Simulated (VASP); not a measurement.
# Ta2Se (base) (P4/nmm) in VASP: notebook

The runs below take Ta2Se (base) through single point, relaxation of cell and atoms, with PBEsol+D3(BJ).

Everything below comes from runs of VASP 6.6.1. Logs are shortened: lines on timing, memory, paths and dates and some standing lists are left out, and cuts for length are marked.

### 1 The cell of the first run

It takes space group P4/nmm (No. 129, tetragonal). Conventional cell: a = 3.329 Å, b = 3.329 Å, c = 9.317 Å, α = 90.00°, β = 90.00°, γ = 90.00°. Ta (site symmetry 4mm) has 5 Se at 2.62 to 3.38 Å and 9 Ta at 2.87 to 3.33 Å within 3.5 Å. Within 3.7 Å of Ta (site symmetry 4mm) lie 13 Ta at 2.79 to 3.33 Å and 1 Se at 2.80 Å. Se (site symmetry 4mm) has 6 Ta at 2.62 to 3.38 Å and 8 Se at 3.23 to 3.33 Å within 3.5 Å.

### 2 Single point, PBEsol+D3(BJ)

INCAR reads:

```
  ALGO = Normal
  EDIFF = 1E-7
  ENCUT = 520
  GGA = PS
  ISIF = 2
  ISMEAR = 0
  IVDW = 12
  LASPH = T
  LCHARG = T
  LELF = T
  LREAL = F
  LVHAR = T
  LWAVE = F
  NBANDS = 37
  NELM = 100
  PREC = Accurate
  SIGMA = 0.1
```

KPOINTS reads:

```
k-points
0
Gamma
  10 10 4
```

POSCAR reads:

```
Ta2Se
1.0
    3.3289290382      0.0000000000      0.0000000000
    0.0000000000      3.3289290382      0.0000000000
    0.0000000000      0.0000000000      9.3174752589
Ta Se
4 2
Direct
    0.5000000000      0.0000000000      0.7434755987
    0.0000000000      0.5000000000      0.2565244013
    0.5000000000      0.0000000000      0.0804159913
    0.0000000000      0.5000000000      0.9195840087
    0.5000000000      0.0000000000      0.3809437683
    0.0000000000      0.5000000000      0.6190562317
```

Potentials or basis: VASP PAW PBE potentials, release 64 (Ta_pv, Se).

The run is started by

```sh
cat potpaw_PBE.64/Ta_pv/POTCAR potpaw_PBE.64/Se/POTCAR > POTCAR
mpirun -np 1 vasp_std > vasp.out
```

OUTCAR:

```text
EDIFF = 1E-7
   ENCUT = 520
   GGA = PS
   ISIF = 2
   ISMEAR = 0
   IVDW = 12
   LASPH = T
   LREAL = F
   NELM = 100
   PREC = Accurate
 IVDW          = 12

 ion  position               nearest neighbor table
   1  0.500  0.000  0.743-   6 2.62   6 2.62   6 2.62   6 2.62   4 2.87   4 2.87   4 2.87   4 2.87
                             3 3.14
   2  0.000  0.500  0.257-   5 2.62   5 2.62   5 2.62   5 2.62   3 2.87   3 2.87   3 2.87   3 2.87
                             4 3.14
   3  0.500  0.000  0.080-   4 2.79   4 2.79   4 2.79   4 2.79   5 2.80   2 2.87   2 2.87   2 2.87
                             2 2.87   1 3.14
   4  0.000  0.500  0.920-   3 2.79   3 2.79   3 2.79   3 2.79   6 2.80   1 2.87   1 2.87   1 2.87
                             1 2.87   2 3.14
   5  0.500  0.000  0.381-   2 2.62   2 2.62   2 2.62   2 2.62   3 2.80
   6  0.000  0.500  0.619-   1 2.62   1 2.62   1 2.62   1 2.62   4 2.80

  LATTYP: Found a simple tetragonal cell.
 ALAT       =     3.3289290382
 C/A-ratio  =     2.7989407861

  Lattice vectors:

 A1 = (   3.3289290382,   0.0000000000,   0.0000000000)
 A2 = (   0.0000000000,   3.3289290382,   0.0000000000)
 A3 = (   0.0000000000,   0.0000000000,   9.3174752589)

Analysis of symmetry for initial positions (statically):
=====================================================================
 Subroutine PRICEL returns:
 Original cell was already a primitive cell.

 Routine SETGRP: Setting up the symmetry group for a
 simple tetragonal supercell.

 Subroutine GETGRP returns: Found 16 space group operations
 (whereof  8 operations were pure point group operations)
 out of a pool of 16 trial point group operations.

The static configuration has the point symmetry D_2d.
 The point group associated with its full space group is D_4h.

Analysis of symmetry for dynamics (positions and initial velocities):
=====================================================================
 Subroutine PRICEL returns:
 Original cell was already a primitive cell.

 Routine SETGRP: Setting up the symmetry group for a
 simple tetragonal supercell.

 Subroutine GETGRP returns: Found 16 space group operations
 (whereof  8 operations were pure point group operations)
 out of a pool of 16 trial point group operations.

The dynamic configuration has the point symmetry D_2d.
 The point group associated with its full space group is D_4h.
[... 107 lines left out ...]
   EDIFF  = 0.1E-06   stopping-criterion for ELM
   LREAL  =      F    real-space projection
   EDIFFG = 0.1E-05   stopping-criterion for IOM
   NSW    =      0    number of steps for IOM
   IBRION =     -1    ionic relax: 0-MD 1-quasi-New 2-CG
   NFREE  =      0    steps in history (QN), initial steepest desc. (CG)
   ISIF   =      2    stress and relaxation
   ISYM   =      2    0-nonsym 1-usesym 2-fastsym
   POTIM  = 0.5000    time-step for ionic-motion
   TEBEG  =    0.0;   TEEND  =   0.0 temperature during run
   PSTRESS=    0.0 pullay stress
   NELECT =      56.0000    total number of electrons
   NUPDOWN=      -1.0000    fix difference up-down
   EMIN   =  10.00;   EMAX   =-10.00  energy-range for DOS
   EFERMI =   0.00;   METHOD = LEGACY
   ISMEAR =     0;   SIGMA  =   0.10  broadening in eV -4-tet -1-fermi 0-gaus
   EFERMI_NEDOS =   21; number of points for ismear=-14 and -15
   IALGO  =     38    algorithm
   IMIX   =      4    mixing-type and parameters
     AMIX     =   0.40;   BMIX     =  1.00
     AMIX_MAG =   1.60;   BMIX_MAG =  1.00
  volume/ion in A,a.u.               =      17.21       116.13
  Fermi-wavevector in a.u.,A,eV,Ry     =   1.335063  2.522903 24.250929  1.782393
  Thomas-Fermi vector in A             =   2.463796
   LORBIT       =      0    0 simple, 1 ext, 2 COOP (PROOUT), +10 PAW based schemes
   GGA     = PS    functional components
   LHFCALC =     F    Hartree Fock is set to
   AEXX    =    0.0000 exact exchange contribution
   IVDW    =    12    specifies the selected vdW correction
   LEPSILON=     F    determine dielectric tensor
   LRPA    =     F    only Hartree local field effects (RPA)
 non-spin polarized calculation
 Gauss-broadening in eV      SIGMA  =   0.10
  energy-cutoff  :      520.00
  volume of cell :      103.25
 maximum number of plane-waves:      2808
 NGX is ok and might be reduce to    28
   NGX = 13   NGY = 13   NGZ = 35

 number of electron      55.9999992 magnetization

 Free energy of the ion-electron system (eV)
  ---------------------------------------------------
  ext. energy  EPLUGINS =         0.00000000
  ---------------------------------------------------
  free energy    TOTEN  =       -60.65567648 eV

  energy without entropy =      -60.64316422  energy(sigma->0) =      -60.64942035

 E-fermi :   7.1573     XC(G=0): -12.4067

 val. band max:        7.1486386107   @ k =   0.3000   0.0000   0.0000
 cond. band min:       7.1615376814   @ k =   0.1000   0.1000   0.2500
 fundamental gap:      0.0128990707
 Fermi energy:         7.1573448223

 k-point     1 :       0.0000    0.0000    0.0000
  band No.  band energies     occupation
      1     -27.7399      2.00000
      2     -27.7399      2.00000
      3     -27.7164      2.00000
      4     -27.7164      2.00000
      5     -27.6541      2.00000
      6     -27.6027      2.00000
[... 949 lines left out ...]
     36      10.1213      0.00000
     37      10.2538      0.00000

 [... further k-points ...]

------------------------ aborting loop because EDIFF is reached ----------------------------------------

 Edisp (eV)   -3.89192

 E8    (eV) :    -2.7802

  FORCE on cell =-STRESS in cart. coord.  units (eV):
  Direction    XX          YY          ZZ          XY          YZ          ZX
  --------------------------------------------------------------------------------------
  -------------------------------------------------------------------------------------
  Total       0.26234     0.26234     0.22043     0.00000     0.00000     0.00000
  in kB       4.07064     4.07064     3.42042     0.00000     0.00000     0.00000
  external pressure =        3.85 kB  Pullay stress =        0.00 kB

 VOLUME and BASIS-vectors are now :
 -----------------------------------------------------------------------------
  energy-cutoff  :      520.00
  volume of cell :      103.25
      direct lattice vectors                 reciprocal lattice vectors
     3.328929038  0.000000000  0.000000000     0.300396911  0.000000000  0.000000000
     0.000000000  3.328929038  0.000000000     0.000000000  0.300396911  0.000000000
     0.000000000  0.000000000  9.317475259     0.000000000  0.000000000  0.107325211

 POSITION                                       TOTAL-FORCE (eV/Angst)
 -----------------------------------------------------------------------------------
      1.66446      0.00000      6.92732         0.000000      0.000000      0.021363
      0.00000      1.66446      2.39016        -0.000000      0.000000     -0.021363
      1.66446      0.00000      0.74927        -0.000000      0.000000     -0.008702
      0.00000      1.66446      8.56820         0.000000      0.000000      0.008702
      1.66446      0.00000      3.54943        -0.000000     -0.000000      0.042036
      0.00000      1.66446      5.76804        -0.000000      0.000000     -0.042036
 -----------------------------------------------------------------------------------
    total drift:                                0.000000      0.000000     -0.000000

  FREE ENERGIE OF THE ION-ELECTRON SYSTEM (eV)
  ---------------------------------------------------
  free  energy   TOTEN  =       -64.5475980480 eV

  energy  without entropy=      -64.5350857904  energy(sigma->0) =      -64.54134192
```

OSZICAR:

```text
N       E                     dE             d eps       ncg     rms          rms(c)
DAV:   1     0.518978499831E+03    0.51898E+03   -0.30169E+04  4670   0.153E+03
DAV:   2    -0.369709049124E+02   -0.55595E+03   -0.54226E+03  5215   0.436E+02
DAV:   3    -0.641236998205E+02   -0.27153E+02   -0.26600E+02  5871   0.850E+01
DAV:   4    -0.646912407622E+02   -0.56754E+00   -0.56329E+00  5972   0.117E+01
DAV:   5    -0.647006751219E+02   -0.94344E-02   -0.94163E-02  5818   0.132E+00    0.319E+01
DAV:   6    -0.618931958682E+02    0.28075E+01   -0.22484E+01  6208   0.293E+01    0.158E+01
DAV:   7    -0.615248416277E+02    0.36835E+00   -0.15440E+01  6219   0.155E+01    0.907E+00
DAV:   8    -0.606398467027E+02    0.88499E+00   -0.42471E+00  5973   0.129E+01    0.991E-01
DAV:   9    -0.606571600037E+02   -0.17313E-01   -0.26125E-01  5748   0.273E+00    0.573E-01
DAV:  10    -0.606560333953E+02    0.11266E-02   -0.96749E-03  6125   0.537E-01    0.208E-01
DAV:  11    -0.606556897086E+02    0.34369E-03   -0.14862E-03  6142   0.202E-01    0.746E-02
DAV:  12    -0.606556767671E+02    0.12942E-04   -0.14531E-04  5822   0.768E-02    0.199E-02
DAV:  13    -0.606556776324E+02   -0.86538E-06   -0.94401E-06  5728   0.179E-02    0.578E-03
DAV:  14    -0.606556765846E+02    0.10479E-05   -0.69155E-07  5898   0.454E-03    0.220E-03
DAV:  15    -0.606556764430E+02    0.14153E-06   -0.10745E-07  3482   0.195E-03    0.592E-04
DAV:  16    -0.606556764763E+02   -0.33312E-07   -0.23848E-08  3242   0.927E-04
   1 F= -.64547598E+02 E0= -.64541342E+02  d E =-.125123E-01
```

Wall time 2.6 min (1 thread of AMD EPYC 9R45 (Zen 5), shared host); peak memory 0.32 GiB.

Results:

```
Free energy                : -64.5476 eV
Pressure                   : 0.4 GPa
Largest force              : 0.042 eV/Å
Band gap on the k mesh     : zero (band 28 reaches 7.37 eV, above the bottom of band 29 at 6.99 eV)
Dispersion energy per atom : -0.649 eV
```

Forces on the atoms (eV/Å):
```
Ta   0.000  0.000  0.021
Ta   0.000  0.000 -0.021
Ta   0.000  0.000 -0.009
Ta   0.000  0.000  0.009
Se   0.000  0.000  0.042
Se   0.000  0.000 -0.042
```

Levels at points of the mesh, in eV from the Fermi level:
```
           k point  band 26  band 27  band 28  band 29  band 30  band 31
(0.00, 0.00, 0.00)    -0.15     0.14     0.14     0.39     0.39     0.54
(0.50, 0.00, 0.00)    -1.41    -1.00    -1.00     0.53     0.53     1.08
(0.50, 0.50, 0.00)    -2.04    -0.29    -0.29     1.44     1.44     2.94
(0.00, 0.00, 0.50)    -0.15     0.14     0.14     0.21     0.38     0.38
(0.50, 0.00, 0.50)    -1.55    -0.89    -0.89     0.82     0.82     1.63
(0.50, 0.50, 0.50)    -2.03    -0.25    -0.25     0.71     0.71     2.95
```

Caveat: the PAW data sets were made with another functional, which shifts forces and pressure a little; spin-orbit coupling is left out, which moves the levels of the heavy elements; pairwise dispersion overbinds metals, which lowers pressure and volume.

### 3 Relaxation of cell and atoms, PBEsol+D3(BJ)

This run uses another cell than the first one, of 18.67 Å³/atom, 1.085 times its volume.

INCAR reads:

```
SYSTEM = Ta2Se
ALGO = Normal ; EDIFF = 1E-6
EDIFFG = -0.002 ; ENCUT = 600
GGA = PS ; IBRION = 2
ISIF = 3 ; ISMEAR = 0
IVDW = 12 ; LASPH = .True.
LCHARG = .False. ; LREAL = .False.
LWAVE = .False. ; NELM = 100
NSW = 100 ; PREC = Accurate
SIGMA = 0.1
```

KPOINTS reads:

```
k-points
0
Gamma
  10 10 4
  0 0 0
```

POSCAR reads:

```
Ta2Se
1.0
    3.3750000000      0.0000000000      0.0000000000
    0.0000000000      3.3750000000      0.0000000000
    0.0000000000      0.0000000000      9.8320000000
Ta Se
4 2
Direct
    0.5000000000      0.0000000000      0.7553000000
    0.0000000000      0.5000000000      0.2447000000
    0.5000000000      0.0000000000      0.0776000000
    0.0000000000      0.5000000000      0.9224000000
    0.5000000000      0.0000000000      0.3665000000
    0.0000000000      0.5000000000      0.6335000000
```

Potentials or basis: VASP PAW PBE potentials, release 64 (Ta_pv, Se).

The run is started by

```sh
cat potpaw_PBE.64/Ta_pv/POTCAR potpaw_PBE.64/Se/POTCAR > POTCAR
mpirun -np 1 vasp_std > vasp.out
```

Wall time 28 min (1 thread of AMD EPYC 9R45 (Zen 5), shared host); peak memory 0.41 GiB.

The run converged. Its results:

| Quantity | Value |
| --- | --- |
| Free energy | -64.5502 eV |
| Relaxed volume | 17.25 Å³/atom |
| Relaxed cell | a = 3.331 Å, b = 3.331 Å, c = 9.328 Å, α = 90.00°, β = 90.00°, γ = 90.00° |
| Space group after relaxing (to 0.05 Å) | P4/nmm (No. 129) |
| Energy gained by relaxing | 32.5 meV/atom |
| Ionic steps | 26 |
| Pressure after relaxing | 0.0 GPa |
| Band gap on the k mesh | zero (band 28 reaches 7.34 eV, above the bottom of band 29 at 6.96 eV) |
| Dispersion energy per atom | -0.647 eV |

Step by step:
```csv
step,energy change (eV),largest force (eV/Å),pressure (GPa),volume (Å³)
1,0.0000,0.1799,-7.79,111.99
2,0.4444,1.5429,20.93,97.92
3,-0.1228,0.3506,-0.30,107.32
4,-0.1229,0.3647,-0.06,107.18
5,-0.1356,0.2397,-0.08,106.81
6,-0.1403,0.3587,-0.05,106.38
7,-0.1497,0.2867,-0.12,106.10
8,-0.1693,0.3625,-0.28,105.26
9,-0.1649,0.5522,-0.22,103.56
10,-0.1749,0.4407,-0.29,104.55
11,-0.1868,0.2917,0.12,104.00
12,-0.1931,0.0857,0.77,103.23
13,-0.1940,0.0458,-0.66,103.84
14,-0.1946,0.0342,-0.10,103.60
15,-0.1948,0.0092,-0.04,103.56
16,-0.1949,0.0046,-0.01,103.53
17,-0.1949,0.0055,-0.02,103.53
18,-0.1949,0.0069,-0.01,103.53
19,-0.1949,0.0061,0.00,103.52
20,-0.1949,0.0065,0.02,103.50
21,-0.1949,0.0068,0.02,103.50
22,-0.1949,0.0079,-0.01,103.51
23,-0.1949,0.0023,-0.02,103.50
24,-0.1949,0.0041,-0.01,103.50
25,-0.1949,0.0022,0.00,103.50
26,-0.1949,0.0016,0.00,103.50
```

Final structure:
```yaml
crystal:
  lattice:
    - [3.33097, 0.00000, 0.00000]
    - [0.00000, 3.33097, 0.00000]
    - [0.00000, 0.00000, 9.32840]
  atoms:
    - { symbol: Ta, position: [0.50000, 0.00000, 0.74385] }
    - { symbol: Ta, position: [0.00000, 0.50000, 0.25615] }
    - { symbol: Ta, position: [0.50000, 0.00000, 0.08032] }
    - { symbol: Ta, position: [0.00000, 0.50000, 0.91968] }
    - { symbol: Se, position: [0.50000, 0.00000, 0.38089] }
    - { symbol: Se, position: [0.00000, 0.50000, 0.61911] }
```

Levels at points of the mesh, in eV from the Fermi level:
```
           k point  band 26  band 27  band 28  band 29  band 30  band 31
(0.00, 0.00, 0.00)    -0.16     0.15     0.15     0.39     0.39     0.55
(0.50, 0.00, 0.00)    -1.41    -1.01    -1.01     0.53     0.53     1.08
(0.50, 0.50, 0.00)    -2.03    -0.30    -0.30     1.43     1.43     2.93
(0.00, 0.00, 0.50)    -0.15     0.14     0.14     0.22     0.38     0.38
(0.50, 0.00, 0.50)    -1.55    -0.89    -0.89     0.82     0.82     1.62
(0.50, 0.50, 0.50)    -2.02    -0.25    -0.25     0.70     0.70     2.95
```

Caveat: the PAW data sets were made with another functional, which shifts forces and pressure a little; spin-orbit coupling is left out, which moves the levels of the heavy elements; pairwise dispersion overbinds metals, which lowers pressure and volume.

(Continued in part 2 of 2.)
